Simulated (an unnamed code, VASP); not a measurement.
# Cross-check of Te7Pd20 (R-3) between VASP and the unnamed code, part 2 of 3

Aim: how closely do two programs agree when they are given the same cell, functional and k mesh? Of the first pair: The structure shown is the start of the unnamed-code relaxation below; VASP solves that cell, so the two are compared at the walk's first step.

VASP 6.6.1 and the unnamed code.

So far: Starting point; the unnamed code: relaxation, PBEsol.

**3. VASP: single point, PBEsol, start cell, pair 1**

Level of this step: PBEsol; plane waves and PAW (Te, Pd) (VASP).

The same cell, functional, mesh and smearing now go to VASP, with its own data sets.

Lines of VASP's logs that name or quote its potential files are left out.

The input, INCAR:

```
SYSTEM = Te7Pd20
PREC = Accurate
ENCUT = 400
EDIFF = 1E-06
NELM = 120
ISMEAR = -1
SIGMA = 0.05
LREAL = .FALSE.
ALGO = Normal
GGA = PS
NBANDS = 140
LASPH = .TRUE.
LORBIT = 11
LWAVE = .FALSE.
LCHARG = .FALSE.
ISIF = 2
GGA_COMPAT = .FALSE.
KPAR = 4
```

The input, POSCAR:

```
Te7Pd20
1.0
    5.9748830000      3.4496000000      3.7602190000
   -5.9748830000      3.4496000000      3.7602190000
    0.0000000000     -6.8992010000      3.7602190000
Te Pd
7 20
Direct
    0.0000000000      0.0000000000      0.0000000000
    0.8810271737      0.4542055185      0.7228175171
    0.7228175171      0.8810271737      0.4542055185
    0.4542055185      0.7228175171      0.8810271737
    0.1189728263      0.5457944815      0.2771824829
    0.2771824829      0.1189728263      0.5457944815
    0.5457944815      0.2771824829      0.1189728263
    0.3802704931      0.3802704931      0.3802704931
    0.6197295069      0.6197295069      0.6197295069
    0.3290175897      0.0117404314      0.2202062472
    0.2202062472      0.3290175897      0.0117404314
    0.0117404314      0.2202062472      0.3290175897
    0.6709824103      0.9882595686      0.7797937528
    0.7797937528      0.6709824103      0.9882595686
    0.9882595686      0.7797937528      0.6709824103
    0.1439702663      0.6827707632      0.9882447465
    0.9882447465      0.1439702663      0.6827707632
    0.6827707632      0.9882447465      0.1439702663
    0.8560297337      0.3172292368      0.0117552535
    0.0117552535      0.8560297337      0.3172292368
    0.3172292368      0.0117552535      0.8560297337
    0.6834383561      0.2232387684      0.4572817300
    0.4572817300      0.6834383561      0.2232387684
    0.2232387684      0.4572817300      0.6834383561
    0.3165616439      0.7767612316      0.5427182700
    0.5427182700      0.3165616439      0.7767612316
    0.7767612316      0.5427182700      0.3165616439
```

The input, KPOINTS:

```
Automatic mesh
0
Gamma
5 5 5
0 0 0
```

The projector-augmented-wave data sets are Te and Pd (PBE family, release 64).

Command:

```
$ mpirun -np 4 vasp_std
```

Numbers of over 12 decimals in the logs are rounded to 6 here.

Log:

```text
[banner, memory and clock lines left out]
running    4 mpi-ranks, on    1 nodes
 distrk:  each k-point on    1 cores,    4 groups
 distr:  one band on    1 cores,    1 groups

 POSCAR found type information on POSCAR TePd
 POSCAR found :  2 types and      27 ions
|                                                                             |
|               ----> ADVICE to this user running VASP <----                  |
|                                                                             |
|     You have a (more or less) 'large supercell' and for larger cells it     |
|     might be more efficient to use real-space projection operators.         |
|     Therefore, try LREAL= Auto in the INCAR file.                           |
|     Mind: For very accurate calculation, you might also keep the            |
|     reciprocal projection scheme (i.e. LREAL=.FALSE.).                      |
|                                                                             |

|                                                                             |
|               ----> ADVICE to this user running VASP <----                  |
|                                                                             |
|     You enforced a specific xc type in the INCAR file but a different       |
|     [... a line on the potential file left out ...]
|     I HOPE YOU KNOW WHAT YOU ARE DOING!                                     |
|                                                                             |

 LDA part: xc-table for (Slater+PW92), standard interpolation
 POSCAR, INCAR and KPOINTS ok, starting setup
 FFT: planning ... GRIDC
 FFT: planning ... GRID_SOFT
 FFT: planning ... GRID
 WAVECAR not read
 entering main loop
       N       E                     dE             d eps       ncg     rms          rms(c)
DAV:   1     0.136657551926E+04    0.13666E+04   -0.99117E+04  6440   0.132E+03
DAV:   2    -0.753788151880E+02   -0.14420E+04   -0.13789E+04  6852   0.314E+02
DAV:   3    -0.153608360657E+03   -0.78230E+02   -0.74648E+02  7496   0.666E+01
DAV:   4    -0.155639893011E+03   -0.20315E+01   -0.20150E+01  7224   0.109E+01
DAV:   5    -0.155690966411E+03   -0.51073E-01   -0.50984E-01  7280   0.171E+00    0.389E+01
DAV:   6    -0.152682498987E+03    0.30085E+01   -0.98515E+00  6904   0.115E+01    0.214E+01
DAV:   7    -0.152552850433E+03    0.12965E+00   -0.45927E+00  7236   0.127E+01    0.887E+00
DAV:   8    -0.152142964949E+03    0.40989E+00   -0.30555E+00  7320   0.124E+01    0.536E+00
DAV:   9    -0.152049373596E+03    0.93591E-01   -0.34238E-01  7236   0.379E+00    0.264E+00
DAV:  10    -0.152037748911E+03    0.11625E-01   -0.81100E-02  7344   0.169E+00    0.137E+00
DAV:  11    -0.152031868729E+03    0.58802E-02   -0.64744E-02  7304   0.144E+00    0.466E-01
DAV:  12    -0.152029779263E+03    0.20895E-02   -0.86772E-03  7296   0.621E-01    0.146E-01
DAV:  13    -0.152029705943E+03    0.73321E-04   -0.56373E-04  7004   0.104E-01    0.877E-02
DAV:  14    -0.152029695345E+03    0.10597E-04   -0.14518E-04  7304   0.747E-02    0.380E-02
DAV:  15    -0.152029687858E+03    0.74867E-05   -0.45910E-05  7124   0.443E-02    0.215E-02
DAV:  16    -0.152029687416E+03    0.44215E-06   -0.35438E-06  5168   0.109E-02
   1 F= -.15202969E+03 E0= -.15197646E+03  d E =-.106454E+00
```

Hardware: 4 MPI ranks of Intel Xeon Platinum 8259CL at 2.50GHz (Skylake/Cascade Lake), shared host.

From OUTCAR (step 3):

```text
ion  position               nearest neighbor table
   1  0.000  0.000  0.000-  11 2.86  14 2.86  13 2.86  10 2.86  12 2.86  15 2.86  18 2.89  21 2.89
                            19 2.89  16 2.89  20 2.89  17 2.89
   2  0.881  0.454  0.723-  22 2.64  15 2.68  19 2.68   9 2.68  17 2.69  24 2.75  14 2.78  26 2.83
                            16 2.86  27 3.38
   3  0.723  0.881  0.454-  23 2.64  13 2.68  20 2.68   9 2.68  18 2.69  22 2.75  15 2.78  27 2.83
                            17 2.86  25 3.38
   4  0.454  0.723  0.881-  24 2.64  14 2.68  21 2.68   9 2.68  16 2.69  23 2.75  13 2.78  25 2.83
                            18 2.86  26 3.38
   5  0.119  0.546  0.277-  25 2.64  12 2.68  16 2.68   8 2.68  20 2.69  27 2.75  11 2.78  23 2.83
                            19 2.86  24 3.38
   6  0.277  0.119  0.546-  26 2.64  10 2.68  17 2.68   8 2.68  21 2.69  25 2.75  12 2.78  24 2.83
                            20 2.86  22 3.38
   7  0.546  0.277  0.119-  27 2.64  11 2.68  18 2.68   8 2.68  19 2.69  26 2.75  10 2.78  22 2.83
                            21 2.86  23 3.38
   8  0.380  0.380  0.380-   6 2.68   5 2.68   7 2.68   9 2.70  23 2.87  22 2.87  24 2.87  12 2.91
                            10 2.91  11 2.91  27 3.32  25 3.32  26 3.32
   9  0.620  0.620  0.620-   3 2.68   2 2.68   4 2.68   8 2.70  26 2.87  25 2.87  27 2.87  15 2.91
                            13 2.91  14 2.91  24 3.32  22 3.32  23 3.32
  10  0.329  0.012  0.220-   6 2.68   7 2.78  21 2.85   1 2.86  20 2.87   8 2.91  23 2.91  16 2.94
                            18 2.96  22 3.15  12 3.34  11 3.34  25 3.37
  11  0.220  0.329  0.012-   7 2.68   5 2.78  19 2.85   1 2.86  21 2.87   8 2.91  24 2.91  17 2.94
                            16 2.96  23 3.15  10 3.34  12 3.34  26 3.37
  12  0.012  0.220  0.329-   5 2.68   6 2.78  20 2.85   1 2.86  19 2.87   8 2.91  22 2.91  18 2.94
                            17 2.96  24 3.15  10 3.34  11 3.34  27 3.37
  13  0.671  0.988  0.780-   3 2.68   4 2.78  18 2.85   1 2.86  17 2.87   9 2.91  26 2.91  19 2.94
                            21 2.96  25 3.15  15 3.34  14 3.34  22 3.37
  14  0.780  0.671  0.988-   4 2.68   2 2.78  16 2.85   1 2.86  18 2.87   9 2.91  27 2.91  20 2.94
                            19 2.96  26 3.15  13 3.34  15 3.34  23 3.37
  15  0.988  0.780  0.671-   2 2.68   3 2.78  17 2.85   1 2.86  16 2.87   9 2.91  25 2.91  21 2.94
                            20 2.96  27 3.15  13 3.34  14 3.34  24 3.37
  16  0.144  0.683  0.988-   5 2.68   4 2.69  23 2.84  14 2.85   2 2.86  15 2.87   1 2.89  10 2.94
                            24 2.96  11 2.96  21 3.13  20 3.13  19 3.42
  17  0.988  0.144  0.683-   6 2.68   2 2.69  24 2.84  15 2.85   3 2.86  13 2.87   1 2.89  11 2.94
                            22 2.96  12 2.96  21 3.13  19 3.13  20 3.42
  18  0.683  0.988  0.144-   7 2.68   3 2.69  22 2.84  13 2.85   4 2.86  14 2.87   1 2.89  12 2.94
                            23 2.96  10 2.96  19 3.13  20 3.13  21 3.42
  19  0.856  0.317  0.012-   2 2.68   7 2.69  26 2.84  11 2.85   5 2.86  12 2.87   1 2.89  13 2.94
                            27 2.96  14 2.96  18 3.13  17 3.13  16 3.42
  20  0.012  0.856  0.317-   3 2.68   5 2.69  27 2.84  12 2.85   6 2.86  10 2.87   1 2.89  14 2.94
                            25 2.96  15 2.96  18 3.13  16 3.13  17 3.42
  21  0.317  0.012  0.856-   4 2.68   6 2.69  25 2.84  10 2.85   7 2.86  11 2.87   1 2.89  15 2.94
                            26 2.96  13 2.96  16 3.13  17 3.13  18 3.42
  22  0.683  0.223  0.457-   2 2.64   3 2.75   7 2.83  18 2.84   8 2.87  12 2.91  27 2.93  26 2.93
                            17 2.96  10 3.15   9 3.32  13 3.37   6 3.38
  23  0.457  0.683  0.223-   3 2.64   4 2.75   5 2.83  16 2.84   8 2.87  10 2.91  27 2.93  25 2.93
                            18 2.96  11 3.15   9 3.32  14 3.37   7 3.38
  24  0.223  0.457  0.683-   4 2.64   2 2.75   6 2.83  17 2.84   8 2.87  11 2.91  25 2.93  26 2.93
                            16 2.96  12 3.15   9 3.32  15 3.37   5 3.38
  25  0.317  0.777  0.543-   5 2.64   6 2.75   4 2.83  21 2.84   9 2.87  15 2.91  24 2.93  23 2.93
                            20 2.96  13 3.15   8 3.32  10 3.37   3 3.38
  26  0.543  0.317  0.777-   6 2.64   7 2.75   2 2.83  19 2.84   9 2.87  13 2.91  24 2.93  22 2.93
                            21 2.96  14 3.15   8 3.32  11 3.37   4 3.38
  27  0.777  0.543  0.317-   7 2.64   5 2.75   3 2.83  20 2.84   9 2.87  14 2.91  22 2.93  23 2.93
                            19 2.96  15 3.15   8 3.32  12 3.37   2 3.38

  LATTYP: Found a trigonal (rhomboedric) cell.
 ALAT       =     7.8573673305
 COS(alpha) =    -0.1564709382

 Subroutine GETGRP returns: Found  6 space group operations
 (whereof  6 operations were pure point group operations)

The static configuration has the point symmetry S_6 .

 Found     23 irreducible k-points:

   k-points           NKPTS =     23   k-points in BZ     NKDIM =     23   number of bands    NBANDS=    140

   dimension x,y,z NGX =    54 NGY =   54 NGZ =   54
   dimension x,y,z NGXF=   108 NGYF=  108 NGZF=  108

   ENCUT  =  400.0 eV  29.40 Ry    5.42 a.u.  12.81 12.81 12.81*2*pi/ulx,y,z

   NELECT =     242.0000    total number of electrons

 k-points in reciprocal lattice and weights: Automatic mesh
   0.00000000  0.00000000  0.00000000       0.008
   0.20000000  0.00000000  0.00000000       0.048
   0.40000000  0.00000000  0.00000000       0.048
   0.20000000  0.20000000  0.00000000       0.048
   0.40000000  0.20000000  0.00000000       0.048
  -0.40000000 -0.00000000 -0.20000000       0.048
  -0.40000000  0.20000000 -0.00000000       0.048
   0.40000000  0.00000000 -0.20000000       0.048
  -0.20000000  0.20000000  0.00000000       0.048
[...]
0.40000000  0.40000000  0.40000000       0.016
  -0.40000000  0.40000000  0.40000000       0.048

 average (electrostatic) potential at core
       1 -85.4197       2 -85.3881       3 -85.3881       4 -85.3881       5 -85.3881
       6 -85.3881       7 -85.3881       8 -70.1661       9 -70.1661      10 -69.9895
      11 -69.9895      12 -69.9895      13 -69.9895      14 -69.9895      15 -69.9895
      16 -70.3280      17 -70.3280      18 -70.3280      19 -70.3280      20 -70.3280
      21 -70.3280      22 -70.0677      23 -70.0677      24 -70.0677      25 -70.0677
      26 -70.0677      27 -70.0677

 E-fermi :  10.1094

 k-point     1 :       0.0000    0.0000    0.0000
  band No.  band energies     occupation
    ...
    118       9.4363      2.00000
    119       9.5522      1.99997
    120       9.8181      1.99412
    121       9.9027      1.96848
    122       9.9027      1.96848
    123      10.2802      0.06362
    124      10.5592      0.00025
    125      10.5834      0.00015
    126      10.5834      0.00015
    127      11.5380      0.00000
    ...

 k-point     2 :       0.2000    0.0000    0.0000
  band No.  band energies     occupation
    ...
    118       9.4755      1.99999
    119       9.5673      1.99996
    120       9.8608      1.98624
    121      10.0779      1.30469
    122      10.0911      1.18088
    123      10.2541      0.10480
    124      10.5528      0.00028
    125      10.7279      0.00001
    126      10.9354      0.00000
    127      11.4276      0.00000
    ...

 k-point     3 :       0.4000    0.0000    0.0000
  band No.  band energies     occupation
    ...
    118       9.5475      1.99997
    119       9.6475      1.99981
    120       9.8905      1.97523
    121       9.9854      1.84558
    122      10.1417      0.68747
    123      10.4887      0.00101
    124      10.7198      0.00001
    125      10.8977      0.00000
    126      11.1465      0.00000
    127      11.2936      0.00000
    ...

  Total      -14.0055346    -14.0055348    -13.5595086      0.0000001      0.0000012      0.0000000
  in kB      -48.2555975    -48.2555982    -46.7188300      0.0000004      0.0000041      0.0000000
  external PRESSURE =     -47.7433419 kB  Pullay stress =       0.0000000 kB

  energy-cutoff  :      400.00
  volume of cell :      465.01
      direct lattice vectors                 reciprocal lattice vectors
     5.974883000  3.449600000  3.760219000     0.083683647  0.048314776  0.088647323
    -5.974883000  3.449600000  3.760219000    -0.083683647  0.048314776  0.088647323
     0.000000000 -6.899201000  3.760219000     0.000000000 -0.096629552  0.088647310

 POSITION                                       TOTAL-FORCE (eV/Angst)
 -----------------------------------------------------------------------------------
      0.00000      0.00000      0.00000        -0.000000     -0.000000      0.000000
      2.55021     -0.38084      7.73872        -0.009657      0.019089      0.014548
     -0.94528      2.39897      7.73872        -0.011703     -0.017908      0.014548
     -1.60493     -2.01812      7.73872         0.021360     -0.001181      0.014548
     -2.55021      0.38084      3.54194         0.009657     -0.019089     -0.014548
      0.94528     -2.39897      3.54194         0.011703      0.017908     -0.014548
      1.60493      2.01812      3.54194        -0.021360      0.001181     -0.014548
      0.00000     -0.00000      4.28970        -0.000000      0.000000     -0.016030
      0.00000     -0.00000      6.99096        -0.000000     -0.000000      0.016030
      1.89569     -0.34377      2.10935         0.001273      0.002065     -0.019703
     -0.65014      1.81360      2.10935        -0.002425      0.000070     -0.019703
     -1.24556     -1.46984      2.10935         0.001151     -0.002135     -0.019703
     -1.89569      0.34377      9.17131        -0.001273     -0.002065      0.019703
      0.65014     -1.81360      9.17131         0.002425     -0.000070      0.019703
      1.24556      1.46983      9.17131        -0.001151      0.002135      0.019703
     -3.21927     -3.96617      6.82474        -0.002541      0.013972      0.014294
      5.04444     -0.80488      6.82474        -0.010830     -0.009187      0.014294
     -1.82517      4.77106      6.82474         0.013371     -0.004786      0.014294
      3.21927      3.96617      4.45591         0.002541     -0.013972     -0.014294
     -5.04444      0.80488      4.45591         0.010830      0.009187     -0.014294
      1.82517     -4.77106      4.45591        -0.013371      0.004786     -0.014294
      2.74964     -0.02721      5.12878        -0.003710      0.017071     -0.005066
     -1.35126      2.39486      5.12878        -0.012929     -0.011748     -0.005066
     -1.39838     -2.36766      5.12878         0.016638     -0.005322     -0.005066
     -2.74964      0.02720      6.15187         0.003710     -0.017071      0.005066
      1.35126     -2.39486      6.15187         0.012929      0.011748      0.005066
      1.39838      2.36765      6.15187        -0.016638      0.005322      0.005066
 -----------------------------------------------------------------------------------
    total drift:                                0.000000      0.000000      0.000000

  FREE ENERGIE OF THE ION-ELECTRON SYSTEM (eV)
  ---------------------------------------------------
  free  energy   TOTEN  =      -152.0296874163 eV

  energy  without entropy=     -151.9232332978  energy(sigma->0) =     -151.97646036

 total charge
# of ion       s       p       d       tot
------------------------------------------
    1        1.383   1.729   0.131   3.243
    2        1.359   1.800   0.152   3.311
    3        1.359   1.800   0.152   3.311
    4        1.359   1.800   0.152   3.311
    5        1.359   1.800   0.152   3.311
    6        1.359   1.800   0.152   3.311
    7        1.359   1.800   0.152   3.311
    8        0.417   0.461   8.641   9.519
    9        0.417   0.461   8.641   9.519
   10        0.374   0.385   8.637   9.395
   11        0.374   0.385   8.637   9.395
   12        0.374   0.385   8.637   9.395
   13        0.374   0.385   8.637   9.395
   14        0.374   0.385   8.637   9.395
   15        0.374   0.385   8.637   9.395
   16        0.400   0.444   8.625   9.469
   17        0.400   0.444   8.625   9.469
   18        0.400   0.444   8.625   9.469
   19        0.400   0.444   8.625   9.469
   20        0.400   0.444   8.625   9.469
   21        0.400   0.444   8.625   9.469
   22        0.388   0.402   8.624   9.414
   23        0.388   0.402   8.624   9.414
   24        0.388   0.402   8.624   9.414
   25        0.388   0.402   8.624   9.414
   26        0.388   0.402   8.624   9.414
   27        0.388   0.402   8.624   9.414
--------------------------------------------------
tot         17.341  20.836 173.641 211.817

[... 3 further parts left out ...]
```

The run ends at a pressure of -4.77 GPa, with forces up to 0.026 eV/Å.

**4. Side by side**

Known differences besides the potentials themselves: the data sets hold 472 valence electrons in the unnamed code (on its default PAW (the set named soft_2) files) and 242 in VASP; the cutoff is 420 eV in the unnamed code and 400 eV in VASP; the unnamed code makes its cores anew for this functional, VASP keeps those of its PBE data sets. Total energies have different zeros and are not compared.

The largest component of a force difference here is 4 meV/Å.

**5. The unnamed code: relaxation, PBEsol**

This run makes the geometry at which the two programs are then compared. The cell compared in this pair holds 449.88 Å³, against 465.01 Å³ for the pair before.

The structure compared here is the end of the unnamed-code relaxation.

This is the run of step 2 again, met here at its other cell.

(Continued in part 3 of 3.)

[Lines on the potential files, build, host, timing and source positions are cut from VASP's logs without a mark.]

[Logs are printed without paths, hosts, clocks, repeated set-up lines and the standing remarks that a program may print on its own settings, such as how far it seeks lower states.]

[Hosts, paths, dates, database ids (printed as entryN), source tags and the programs' standing remarks are cut or masked in the printed files.]

[VASP runs that did not converge can be left out without a line of their own.]
